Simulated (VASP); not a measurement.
# LuCo3B2 in VASP: single point with r2SCAN

Aim: the single point of LuCo3B2 with r2SCAN.

Program: VASP 6.6.1. These are calculated values, not measurements. Logs are shortened: lines on timing, memory, paths and dates and some standing lists are left out, and cuts for length are marked.

## Step 1: The cell of the first run

The typed cell holds 6 atoms: a = 4.968 Å, b = 4.968 Å, c = 3.040 Å, α = 90.00°, β = 90.00°, γ = 120.00°.

## Step 2: Single point, r2SCAN

POSCAR

```
LuCo3B2
1.0
    4.9677310000      0.0000000000      0.0000000000
   -2.4838660000      4.3021810000      0.0000000000
    0.0000000000      0.0000000000      3.0403440000
Lu B Co
1 2 3
Direct
    0.0000000000      0.0000000000      0.0000000000
    0.3333000000      0.6667000000      0.0000000000
    0.6666000000      0.3333000000      0.0000000000
    0.5000000000      0.0000000000      0.5000000000
    0.5000000000      0.5000000000      0.5000000000
    0.0000000000      0.5000000000      0.5000000000
```

INCAR.step1

```
SYSTEM = LuCo3B2
  PREC = Accurate
  ENCUT = 520
  ISMEAR = -1
  SIGMA = 0.1
  LREAL = .False.
  LASPH = .True.
  NELM = 80
  NBANDS = 38
  GGA = PE
  ALGO = Normal
  EDIFF = 1E-4
  LWAVE = .True.
  LCHARG = .False.
```

INCAR.step2

```
SYSTEM = LuCo3B2
  PREC = Accurate
  ENCUT = 520
  EDIFF = 1E-6
  ISMEAR = -1
  SIGMA = 0.1
  LREAL = .False.
  LASPH = .True.
  NELM = 80
  ALGO = Normal
  ISIF = 2
  LWAVE = .False.
  LCHARG = .False.
  METAGGA = R2SCAN
  LMIXTAU = .True.
  NBANDS = 38
  ISTART = 1
```

KPOINTS

```
Automatic mesh
0
Gamma
  8 8 11
  0 0 0
```

Potentials or basis: VASP PAW PBE potentials, release 64 (Lu, B, Co).

On the command line:

```sh
> cat potpaw_PBE.64/Lu/POTCAR potpaw_PBE.64/B/POTCAR potpaw_PBE.64/Co/POTCAR > POTCAR
> cp INCAR.step1 INCAR
> mpirun -np 1 vasp_std > vasp.out
> cp INCAR.step2 INCAR
> mpirun -np 1 vasp_std > vasp.out
```

OUTCAR:

```text
SYSTEM = LuCo3B2
   PREC = Accurate
   ENCUT = 520
   EDIFF = 1E-6
   ISMEAR = -1
   LREAL = .False.
   LASPH = .True.
   NELM = 80
   ISIF = 2
   METAGGA = R2SCAN
   ISTART = 1

 ion  position               nearest neighbor table
   1  0.000  0.000  0.000-   3 2.87   2 2.87   2 2.87   3 2.87   2 2.87   3 2.87   5 2.91   5 2.91
                             5 2.91   5 2.91   4 2.91   4 2.91   4 2.91   4 2.91   6 2.91   6 2.91
   2  0.333  0.667  0.000-   6 2.09   6 2.09   4 2.09   4 2.09   5 2.09   5 2.09   1 2.87   1 2.87
                             1 2.87
   3  0.667  0.333  0.000-   4 2.09   4 2.09   5 2.09   5 2.09   6 2.09   6 2.09   1 2.87   1 2.87
                             1 2.87
   4  0.500  0.000  0.500-   2 2.09   2 2.09   3 2.09   3 2.09   6 2.48   6 2.48   5 2.48   5 2.48
                             1 2.91   1 2.91   1 2.91   1 2.91
   5  0.500  0.500  0.500-   3 2.09   3 2.09   2 2.09   2 2.09   6 2.48   6 2.48   4 2.48   4 2.48
                             1 2.91   1 2.91   1 2.91   1 2.91
   6  0.000  0.500  0.500-   2 2.09   2 2.09   3 2.09   3 2.09   4 2.48   4 2.48   5 2.48   5 2.48
                             1 2.91   1 2.91   1 2.91   1 2.91

  LATTYP: Found a hexagonal cell.
 ALAT       =     4.9677310000
 C/A-ratio  =     0.6120186459

  Lattice vectors:

 A1 = (   4.9677310000,   0.0000000000,   0.0000000000)
 A2 = (  -2.4838660000,   4.3021810000,   0.0000000000)
 A3 = (   0.0000000000,   0.0000000000,   3.0403440000)

Analysis of symmetry for initial positions (statically):
=====================================================================
 Subroutine PRICEL returns:
 Original cell was already a primitive cell.

 Routine SETGRP: Setting up the symmetry group for a
 hexagonal supercell.

 Subroutine GETGRP returns: Found  4 space group operations
 (whereof  4 operations were pure point group operations)
 out of a pool of 24 trial point group operations.

The static configuration has the point symmetry C_2v.

Analysis of symmetry for dynamics (positions and initial velocities):
=====================================================================
 Subroutine PRICEL returns:
 Original cell was already a primitive cell.

 Routine SETGRP: Setting up the symmetry group for a
 hexagonal supercell.

 Subroutine GETGRP returns: Found  4 space group operations
 (whereof  4 operations were pure point group operations)
 out of a pool of 24 trial point group operations.

The dynamic configuration has the point symmetry C_2v.

 Subroutine INISYM returns: Found  4 space group operations
 (whereof  4 operations are pure point group operations),
 and found     1 'primitive' translations

----------------------------------------------------------------------------------------

                                     Primitive cell

  volume of cell :      64.9785

  direct lattice vectors                    reciprocal lattice vectors
     4.967731000  0.000000000  0.000000000     0.201299144  0.116220145  0.000000000
    -2.483866000  4.302181000  0.000000000     0.000000000  0.232440244  0.000000000
     0.000000000  0.000000000  3.040344000     0.000000000  0.000000000  0.328910150

  length of vectors
     4.967731000  4.967731038  3.040344000     0.232440245  0.232440244  0.328910150

  position of ions in fractional coordinates (direct lattice)
     0.000000000  0.000000000  0.000000000
     0.333300000  0.666700000  0.000000000
     0.666600000  0.333300000  0.000000000
     0.500000000  0.000000000  0.500000000
     0.500000000  0.500000000  0.500000000
     1.000000000  0.500000000  0.500000000

  ion indices of the primitive-cell ions
   primitive index   ion index
                 1           1
                 2           2
                 3           3
                 4           4
                 5           5
                 6           6

----------------------------------------------------------------------------------------

 KPOINTS: Automatic mesh

Automatic generation of k-mesh.
 Grid dimensions read from file:
 generate k-points for:    8    8   11

 Generating k-lattice:

  Cartesian coordinates                     Fractional coordinates (reciprocal lattice)
     0.025162393  0.014527518  0.000000000     0.125000000 -0.000000000  0.000000000
     0.000000000  0.029055030  0.000000000     0.000000000  0.125000000  0.000000000
     0.000000000  0.000000000  0.029900923     0.000000000  0.000000000  0.090909091

  Length of vectors
     0.029055031  0.029055030  0.029900923

  Shift w.r.t. Gamma in fractional coordinates (k-lattice)
     0.000000000  0.000000000  0.000000000

 Subroutine IBZKPT returns following result:
 ===========================================

 Found    126 irreducible k-points:

 Following reciprocal coordinates:
            Coordinates               Weight
  0.000000  0.000000  0.000000      1.000000
  0.125000  0.000000  0.000000      4.000000
  0.000000  0.125000  0.000000      2.000000
  0.250000  0.000000  0.000000      4.000000
  0.000000  0.250000  0.000000      2.000000
  0.375000  0.000000  0.000000      4.000000
[... 16 lines left out ...]
  0.125000  0.000000  0.090909      8.000000
  0.000000  0.125000  0.090909      4.000000
 [... further k-points ...]
   k-points           NKPTS =    126   k-points in BZ     NKDIM =    126   number of bands    NBANDS=     38
   number of dos      NEDOS =    301   number of ions     NIONS =      6
   total plane-waves  NPLWV =  38400
   dimension x,y,z NGX =    40 NGY =   40 NGZ =   24
   dimension x,y,z NGXF=    80 NGYF=   80 NGZF=   48
   ions per type =               1   2   3
   NGX,Y,Z   is equivalent  to a cutoff of  13.39, 13.39, 13.12 a.u.
   NGXF,Y,Z  is equivalent  to a cutoff of  26.77, 26.77, 26.25 a.u.
 SYSTEM =  LuCo3B2
   PREC   = accura    normal or accurate (medium, high low for compatibility)
   ISTART =      1    job   : 0-new  1-cont  2-samecut
   ICHARG =      0    charge: 1-file 2-atom 10-const
   ISPIN  =      1    spin polarized calculation?
   LNONCOLLINEAR =      F non collinear calculations
   LSORBIT =      F    spin-orbit coupling
   LASPH  =      T    aspherical Exc in radial PAW
   ENCUT  =  520.0 eV  38.22 Ry    6.18 a.u.   9.24  9.24  5.65*2*pi/ulx,y,z
   NELM   =     80;   NELMIN=  2; NELMDL=  0     # of ELM steps
   EDIFF  = 0.1E-05   stopping-criterion for ELM
   LREAL  =      F    real-space projection
   EDIFFG = 0.1E-04   stopping-criterion for IOM
   NSW    =      0    number of steps for IOM
   IBRION =     -1    ionic relax: 0-MD 1-quasi-New 2-CG
   NFREE  =      0    steps in history (QN), initial steepest desc. (CG)
   ISIF   =      2    stress and relaxation
   ISYM   =      2    0-nonsym 1-usesym 2-fastsym
   POTIM  = 0.5000    time-step for ionic-motion
   TEBEG  =    0.0;   TEEND  =   0.0 temperature during run
   PSTRESS=    0.0 pullay stress
   NELECT =      58.0000    total number of electrons
   NUPDOWN=      -1.0000    fix difference up-down
   EMIN   =  10.00;   EMAX   =-10.00  energy-range for DOS
   EFERMI =   0.00;   METHOD = LEGACY
   ISMEAR =    -1;   SIGMA  =   0.10  broadening in eV -4-tet -1-fermi 0-gaus
   EFERMI_NEDOS =   21; number of points for ismear=-14 and -15
   IALGO  =     38    algorithm
   IMIX   =      4    mixing-type and parameters
     AMIX     =   0.40;   BMIX     =  1.00
     AMIX_MAG =   1.60;   BMIX_MAG =  1.00
  volume/ion in A,a.u.               =      10.83        73.08
  Fermi-wavevector in a.u.,A,eV,Ry     =   1.576259  2.978698 33.804947  2.484593
  Thomas-Fermi vector in A             =   2.677119
   LORBIT       =      0    0 simple, 1 ext, 2 COOP (PROOUT), +10 PAW based schemes
   METAGGA = R2SCAN    functional components
   LHFCALC =     F    Hartree Fock is set to
   AEXX    =    0.0000 exact exchange contribution
   IVDW    =     0    specifies the selected vdW correction
   LEPSILON=     F    determine dielectric tensor
   LRPA    =     F    only Hartree local field effects (RPA)
 non-spin polarized calculation
  energy-cutoff  :      520.00
  volume of cell :       64.98
 maximum number of plane-waves:      1766
 NGX is ok and might be reduce to    40
   NGX = 19   NGY = 19   NGZ = 11

 number of electron      58.0000010 magnetization

 Free energy of the ion-electron system (eV)
  ---------------------------------------------------
  ext. energy  EPLUGINS =         0.00000000
  ---------------------------------------------------
  free energy    TOTEN  =       -95.05758623 eV

  energy without entropy =      -94.94248303  energy(sigma->0) =      -95.00003463

 E-fermi :   7.4749     XC(G=0): -14.1734

 val. band max:        7.4667715129   @ k =   0.1250   0.1250   0.4545
 cond. band min:       7.4785271988   @ k =  -0.3750   0.2500   0.2727
 fundamental gap:      0.0117556859
 Fermi energy:         7.4749076317

 k-point     1 :       0.0000    0.0000    0.0000
  band No.  band energies     occupation
      1     -49.5518      2.00000
      2     -19.5997      2.00000
      3     -19.5997      2.00000
      4     -19.3061      2.00000
      5      -4.0741      2.00000
      6       1.1473      2.00000
[... 30 lines left out ...]
     37      15.2910      0.00000
     38      15.5449      0.00000

 k-point     2 :       0.1250    0.0000    0.0000
  band No.  band energies     occupation
      1     -49.5518      2.00000
      2     -19.6033      2.00000
      3     -19.6008      2.00000
      4     -19.3063      2.00000
      5      -3.9423      2.00000
      6       0.4578      2.00000
[... 30 lines left out ...]
     37      15.1838      0.00000
     38      15.2624      0.00000

 k-point     3 :       0.0000    0.1250    0.0000
  band No.  band energies     occupation
      1     -49.5518      2.00000
      2     -19.6033      2.00000
      3     -19.6008      2.00000
      4     -19.3063      2.00000
      5      -3.9423      2.00000
      6       0.4576      2.00000
[... 30 lines left out ...]
     37      15.1834      0.00000
[... 781 lines left out ...]
 k-point    23 :       0.1250    0.0000    0.0909
  band No.  band energies     occupation
      1     -49.5475      2.00000
      2     -19.5948      2.00000
      3     -19.5924      2.00000
      4     -19.3791      2.00000
      5      -3.8060      2.00000
      6       0.4599      2.00000
[... 30 lines left out ...]
     37      15.1221      0.00000
     38      15.3835      0.00000

 k-point    24 :       0.0000    0.1250    0.0909
  band No.  band energies     occupation
      1     -49.5475      2.00000
      2     -19.5948      2.00000
      3     -19.5925      2.00000
      4     -19.3791      2.00000
      5      -3.8060      2.00000
      6       0.4598      2.00000
[... 30 lines left out ...]
     37      15.1221      0.00000
     38      15.3868      0.00000

 [... further k-points ...]

------------------------ aborting loop because EDIFF is reached ----------------------------------------

  FORCE on cell =-STRESS in cart. coord.  units (eV):
  Direction    XX          YY          ZZ          XY          YZ          ZX
  --------------------------------------------------------------------------------------
  -------------------------------------------------------------------------------------
  Total       -2.9598420     -2.9594260     -4.0644125      0.0000003      0.0000000      0.0000000
  in kB      -72.9809716    -72.9707125   -100.2164199      0.0000085      0.0000000      0.0000000
  external PRESSURE =     -82.0560347 kB  Pullay stress =       0.0000000 kB

 VOLUME and BASIS-vectors are now :
 -----------------------------------------------------------------------------
  energy-cutoff  :      520.00
  volume of cell :       64.98
      direct lattice vectors                 reciprocal lattice vectors
     4.967731000  0.000000000  0.000000000     0.201299144  0.116220145  0.000000000
    -2.483866000  4.302181000  0.000000000     0.000000000  0.232440244  0.000000000
     0.000000000  0.000000000  3.040344000     0.000000000  0.000000000  0.328910150

 POSITION                                       TOTAL-FORCE (eV/Angst)
 -----------------------------------------------------------------------------------
      0.00000      0.00000      0.00000        -0.000387      0.000000      0.000000
     -0.00025      2.86826      0.00000         0.000906     -0.001299      0.000000
      2.48362      1.43392      0.00000         0.000906      0.001299      0.000000
      2.48387      0.00000      1.52017         0.000017      0.000000      0.000000
      1.24193      2.15109      1.52017        -0.000721      0.000426      0.000000
     -1.24193      2.15109      1.52017        -0.000721     -0.000426      0.000000
 -----------------------------------------------------------------------------------
    total drift:                               -0.000018      0.000000     -0.000000

  FREE ENERGIE OF THE ION-ELECTRON SYSTEM (eV)
  ---------------------------------------------------
  free  energy   TOTEN  =       -95.0575862345 eV

  energy  without entropy=      -94.9424830264  energy(sigma->0) =      -95.00003463
```

Wall time 52 min (1 thread of AMD EPYC 7R13, shared host); peak memory 0.4 GiB.

Results:

* Free energy: -95.0576 eV
* Pressure: -8.2 GPa
* Band gap on the k mesh: zero (bands 29 and 30 overlap by 0.66 eV)

Caveat: the cell stands under tension; the PAW data sets were made with another functional, which shifts forces and pressure a little; spin-orbit coupling is left out, which moves the levels of the heavy elements; the run has no spin polarisation.
